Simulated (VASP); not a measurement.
# RbIO3 (R3m) in VASP: further runs

Runs on RbIO3. Level: PBE. Tasks: single point.

All numbers are computed with VASP 6.6.1; they aren't measurements. Logs are shortened: lines on timing, memory, paths and dates and some standing lists are left out, and cuts for length are marked.

**1. The crystal as given**

It takes space group R3m (No. 160, trigonal). Conventional cell: a = 6.375 Å, b = 6.375 Å, c = 7.866 Å, α = 90.00°, β = 90.00°, γ = 120.00°. Rb (site symmetry 3m) has 12 O at 3.09 to 3.36 Å as nearest neighbours. Around I (site symmetry 3m) lie 3 O at 1.82 Å. Around O (site symmetry m) lie 1 I at 1.82 Å.

The cell comes from a database or a generator and needn't be the stable form of this composition.

**2. Single point, PBE**

INCAR

```
SYSTEM = RbIO3
PREC = Accurate ; ENCUT = 520
EDIFF = 1E-6 ; ISMEAR = 0
SIGMA = 0.01 ; LREAL = .False.
LASPH = .True. ; NELM = 100
ALGO = Normal ; ISIF = 2
LWAVE = .False. ; LCHARG = .True.
GGA = PE ; LELF = .True.
LVHAR = .True. ; NBANDS = 25
```

KPOINTS

```
regular mesh
0
Gamma
  4 4 4
  0 0 0
```

POSCAR

```
RbIO3
1.0
    3.1877289300      1.8404361500      2.6221107200
   -3.1877289300      1.8404361500      2.6221107200
    0.0000000000     -3.6808723100      2.6221107200
Rb I O
1 1 3
Direct
    0.5156429500      0.5156429500      0.5156429500
    0.0010502000      0.0010502000      0.0010502000
    0.0365325900      0.6019416700      0.0365325900
    0.0365325900      0.0365325900      0.6019416700
    0.6019416700      0.0365325900      0.0365325900
```

Potentials or basis: VASP PAW PBE potentials, release 64 (Rb_sv, I, O).

Launch:

```sh
> cat potpaw_PBE.64/Rb_sv/POTCAR potpaw_PBE.64/I/POTCAR potpaw_PBE.64/O/POTCAR > POTCAR
> mpirun -np 1 vasp_std > vasp.out
```

OUTCAR:

```text
SYSTEM = RbIO3
   PREC = Accurate
   ENCUT = 520
   EDIFF = 1E-6
   ISMEAR = 0
   LREAL = .False.
   LASPH = .True.
   NELM = 100
   ISIF = 2
   GGA = PE

 ion  position               nearest neighbor table
   1  0.516  0.516  0.516-   4 3.09   3 3.09   5 3.09   5 3.21   3 3.21   5 3.21   3 3.21   4 3.21
                             4 3.21   4 3.36   5 3.36   3 3.36   2 3.82   2 3.87   2 3.87   2 3.87
   2  0.001  0.001  0.001-   3 1.82   5 1.82   4 1.82   3 2.73   5 2.73   4 2.73   1 3.82   1 3.87
                             1 3.87   1 3.87   1 3.95   1 3.95   1 3.95   1 4.05
   3  0.037  0.602  0.037-   2 1.82   2 2.73   1 3.09   1 3.21   1 3.21   1 3.36
   4  0.037  0.037  0.602-   2 1.82   2 2.73   1 3.09   1 3.21   1 3.21   1 3.36
   5  0.602  0.037  0.037-   2 1.82   2 2.73   1 3.09   1 3.21   1 3.21   1 3.36

  LATTYP: Found a trigonal (rhomboedric) cell.
 ALAT       =     4.5193235756
 COS(alpha) =     0.0049477431

  Lattice vectors:

 A1 = (   3.1877289300,   1.8404361500,   2.6221107200)
 A2 = (  -3.1877289300,   1.8404361500,   2.6221107200)
 A3 = (   0.0000000000,  -3.6808723100,   2.6221107200)

Analysis of symmetry for initial positions (statically):
=====================================================================
 Subroutine PRICEL returns:
 Original cell was already a primitive cell.

 Routine SETGRP: Setting up the symmetry group for a
 trigonal (rhombohedral) supercell.

 Subroutine GETGRP returns: Found  6 space group operations
 (whereof  6 operations were pure point group operations)
 out of a pool of 12 trial point group operations.

The static configuration has the point symmetry C_3v.

Analysis of symmetry for dynamics (positions and initial velocities):
=====================================================================
 Subroutine PRICEL returns:
 Original cell was already a primitive cell.

 Routine SETGRP: Setting up the symmetry group for a
 trigonal (rhombohedral) supercell.

 Subroutine GETGRP returns: Found  6 space group operations
 (whereof  6 operations were pure point group operations)
 out of a pool of 12 trial point group operations.

The dynamic configuration has the point symmetry C_3v.

 Subroutine INISYM returns: Found  6 space group operations
 (whereof  6 operations are pure point group operations),
 and found     1 'primitive' translations

----------------------------------------------------------------------------------------

                                     Primitive cell

  volume of cell :      92.3006

[... 85 lines left out ...]
   NSW    =      0    number of steps for IOM
   IBRION =     -1    ionic relax: 0-MD 1-quasi-New 2-CG
   NFREE  =      0    steps in history (QN), initial steepest desc. (CG)
   ISIF   =      2    stress and relaxation
   ISYM   =      2    0-nonsym 1-usesym 2-fastsym
   POTIM  = 0.5000    time-step for ionic-motion
   TEBEG  =    0.0;   TEEND  =   0.0 temperature during run
   PSTRESS=    0.0 pullay stress
   NELECT =      34.0000    total number of electrons
   NUPDOWN=      -1.0000    fix difference up-down
   EMIN   =  10.00;   EMAX   =-10.00  energy-range for DOS
   EFERMI =   0.00;   METHOD = LEGACY
   ISMEAR =     0;   SIGMA  =   0.01  broadening in eV -4-tet -1-fermi 0-gaus
   EFERMI_NEDOS =   21; number of points for ismear=-14 and -15
   IALGO  =     38    algorithm
   IMIX   =      4    mixing-type and parameters
     AMIX     =   0.40;   BMIX     =  1.00
     AMIX_MAG =   1.60;   BMIX_MAG =  1.00
  volume/ion in A,a.u.               =      18.46       124.58
  Fermi-wavevector in a.u.,A,eV,Ry     =   1.173545  2.217678 18.738043  1.377207
  Thomas-Fermi vector in A             =   2.309956
   LORBIT       =      0    0 simple, 1 ext, 2 COOP (PROOUT), +10 PAW based schemes
   GGA     = PE    functional components
   LHFCALC =     F    Hartree Fock is set to
   AEXX    =    0.0000 exact exchange contribution
   IVDW    =     0    specifies the selected vdW correction
   LEPSILON=     F    determine dielectric tensor
   LRPA    =     F    only Hartree local field effects (RPA)
 non-spin polarized calculation
 Gauss-broadening in eV      SIGMA  =   0.01
  energy-cutoff  :      520.00
  volume of cell :       92.30
 maximum number of plane-waves:      2517
 NGX is ok and might be reduce to    36
   NGX = 17   NGY = 17   NGZ = 17

 number of electron      34.0000004 magnetization

 Free energy of the ion-electron system (eV)
  ---------------------------------------------------
  ext. energy  EPLUGINS =         0.00000000
  ---------------------------------------------------
  free energy    TOTEN  =       -22.05047477 eV

  energy without entropy =      -22.05047477  energy(sigma->0) =      -22.05047477

 E-fermi :   1.8627     XC(G=0):  -9.0855

 val. band max:        1.7439907867   @ k =   0.5000   0.5000   0.5000
 cond. band min:       4.5615978089   @ k =   0.5000   0.5000   0.5000
 fundamental gap:      2.8176070222
 Fermi energy:         1.8626651805

 k-point     1 :       0.0000    0.0000    0.0000
  band No.  band energies     occupation
      1     -22.7738      2.00000
      2     -18.3982      2.00000
      3     -15.3490      2.00000
      4     -15.3490      2.00000
      5      -7.5246      2.00000
      6      -6.9098      2.00000
[... 353 lines left out ...]
     24      11.5102      0.00000
     25      12.8495      0.00000

------------------------ aborting loop because EDIFF is reached ----------------------------------------

  FORCE on cell =-STRESS in cart. coord.  units (eV):
  Direction    XX          YY          ZZ          XY          YZ          ZX
  --------------------------------------------------------------------------------------
  -------------------------------------------------------------------------------------
  Total        2.3429078      2.3429078      1.8103528      0.0000000     -0.0000000      0.0000000
  in kB       40.6688013     40.6688012     31.4245725      0.0000000     -0.0000000      0.0000000
  external PRESSURE =      37.5873917 kB  Pullay stress =       0.0000000 kB

 VOLUME and BASIS-vectors are now :
 -----------------------------------------------------------------------------
  energy-cutoff  :      520.00
  volume of cell :       92.30
      direct lattice vectors                 reciprocal lattice vectors
     3.187728930  1.840436150  2.622110720     0.156851480  0.090558244  0.127124050
    -3.187728930  1.840436150  2.622110720    -0.156851480  0.090558244  0.127124050
     0.000000000 -3.680872310  2.622110720     0.000000000 -0.181116488  0.127124049

 POSITION                                       TOTAL-FORCE (eV/Angst)
 -----------------------------------------------------------------------------------
      0.00000     -0.00000      4.05622         0.000000      0.000000     -0.026745
      0.00000     -0.00000      0.00826         0.000000     -0.000000      0.877198
     -1.80237      1.04060      1.76994         0.500353     -0.288879     -0.283484
      0.00000     -2.08120      1.76994         0.000000      0.577758     -0.283484
      1.80237      1.04060      1.76994        -0.500353     -0.288879     -0.283484
 -----------------------------------------------------------------------------------
    total drift:                               -0.000000      0.000001      0.000946

  FREE ENERGIE OF THE ION-ELECTRON SYSTEM (eV)
  ---------------------------------------------------
  free  energy   TOTEN  =       -22.0504747655 eV

  energy  without entropy=      -22.0504747655  energy(sigma->0) =      -22.05047477
```

Wall time 34 s (1 thread of Intel Xeon Platinum 8559C (Emerald Rapids), shared host); peak memory 0.21 GiB.

What came out:

| Property | Result |
| --- | --- |
| Free energy | -22.0505 eV |
| Pressure | 3.8 GPa |
| Largest force | 0.877 eV/Å |
| Band gap on the k mesh | 2.82 eV, direct |

Forces in eV/Å, atoms in the order of the input:
```
Rb   0.000  0.000 -0.027
I    0.000  0.000  0.877
O    0.500 -0.289 -0.283
O    0.000  0.578 -0.283
O   -0.500 -0.289 -0.283
```

Stress tensor (GPa, compression positive):
```
4.07 0.00 0.00
0.00 4.07 0.00
0.00 0.00 3.14
```

Caveat: spin-orbit coupling is left out, which moves the levels of the heavy elements. A k mesh can miss the band edges.

**3. Single point, PBE**

INCAR

```
PREC = Accurate ; ENCUT = 520
EDIFF = 1E-6 ; ISMEAR = 0
SIGMA = 0.01 ; LREAL = False
LASPH = True ; NELM = 80
ALGO = Normal ; ISIF = 2
LWAVE = False ; LCHARG = False
GGA = PE ; NBANDS = 25
```

KPOINTS

```
Automatic mesh
0
Gamma
  2 2 2
```

POSCAR is that of step 2.

Potentials or basis: VASP PAW PBE potentials, release 64 (Rb_sv, I, O).

Launch:

```sh
> cat potpaw_PBE.64/Rb_sv/POTCAR potpaw_PBE.64/I/POTCAR potpaw_PBE.64/O/POTCAR > POTCAR
> mpirun -np 1 vasp_std > vasp.out
```

Run time: 21 s. Hardware: 1 thread of Intel Xeon Platinum 8559C (Emerald Rapids), shared host; peak memory 0.2 GiB.

It converged, with:

- Free energy: -21.7205 eV
- Pressure: 4.6 GPa
- Largest force: 0.338 eV/Å
- Band gap on the k mesh: 2.79 eV, direct

Forces on the atoms (eV/Å):
```
Rb   0.000  0.000 -0.026
I    0.000  0.000  0.338
O    0.050 -0.029 -0.104
O    0.000  0.058 -0.104
O   -0.050 -0.029 -0.104
```

Stress tensor (GPa, compression positive):
```
5.00 0.00 0.00
0.00 5.00 0.00
0.00 0.00 3.92
```

Levels at points of the mesh, in eV from the valence-band top:
| k point | band 14 | band 15 | band 16 | band 17 | band 18 | band 19 | band 20 | band 21 |
| --- | --- | --- | --- | --- | --- | --- | --- | --- |
| (0.00, 0.00, 0.00) | -1.27 | -1.27 | -1.25 | -1.12 | 5.52 | 6.86 | 6.86 | 7.30 |
| (0.50, 0.00, 0.00) | -1.43 | -1.38 | -1.13 | -1.03 | 4.26 | 6.41 | 6.68 | 7.71 |
| (0.50, 0.50, 0.00) | -1.35 | -1.34 | -0.72 | -0.48 | 3.43 | 4.13 | 6.24 | 8.38 |
| (0.50, 0.50, 0.50) | -0.99 | -0.99 | -0.60 | 0.00 | 2.79 | 2.79 | 4.27 | 9.01 |

Caveat: the k mesh is coarse (spacing up to 0.70 Å⁻¹), so the values aren't converged; spin-orbit coupling is left out, which moves the levels of the heavy elements. PBE gaps usually lie below the measured ones, often by a third to a half.
